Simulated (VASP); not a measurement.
A run of VASP 6.6.1 is set up as follows.

Contents of INCAR:

```
SYSTEM = CsAu
  ALGO = Fast
  EDIFF = 1E-6
  ENCUT = 520
  GGA = PS
  ISIF = 2
  ISMEAR = 0
  LASPH = .True.
  LCHARG = .True.
  LELF = .True.
  LREAL = .False.
  LVHAR = .True.
  LWAVE = .False.
  NBANDS = 17
  NELM = 100
  PREC = Accurate
  SIGMA = 0.05
```

The input KPOINTS:

```
k-points
0
Gamma
  8 8 8
  0 0 0
```

File POSCAR:

```
CsAu
1.0
    3.9559651838      0.0000000000      0.0000000000
    0.0000000000      3.9559651838      0.0000000000
    0.0000000000      0.0000000000      3.9559651838
Cs Au
1 1
Direct
    0.5000000000      0.5000000000      0.5000000000
    0.0000000000      0.0000000000      0.0000000000
```

Potentials or basis: VASP PAW PBE potentials, release 64 (Cs_sv, Au).

Command:

```console
$ cat potpaw_PBE.64/Cs_sv/POTCAR potpaw_PBE.64/Au/POTCAR > POTCAR
$ mpirun -np 1 vasp_std > vasp.out
```

(1) Estimate the pressure.

(2) Predict the band gap on the k mesh.

Answers

(1) 3.6 GPa.

(2) 0.52 eV, indirect (least direct gap 0.77 eV).

Caveat: the PAW data sets were made with another functional, which shifts forces and pressure a little; spin-orbit coupling is left out, which moves the levels of the heavy elements.

The PBEsol single point behind this (2 atoms in its input) needed 13 s of wall time on one MPI rank of Intel Xeon 6975P-C (Granite Rapids). The host was shared with other jobs.
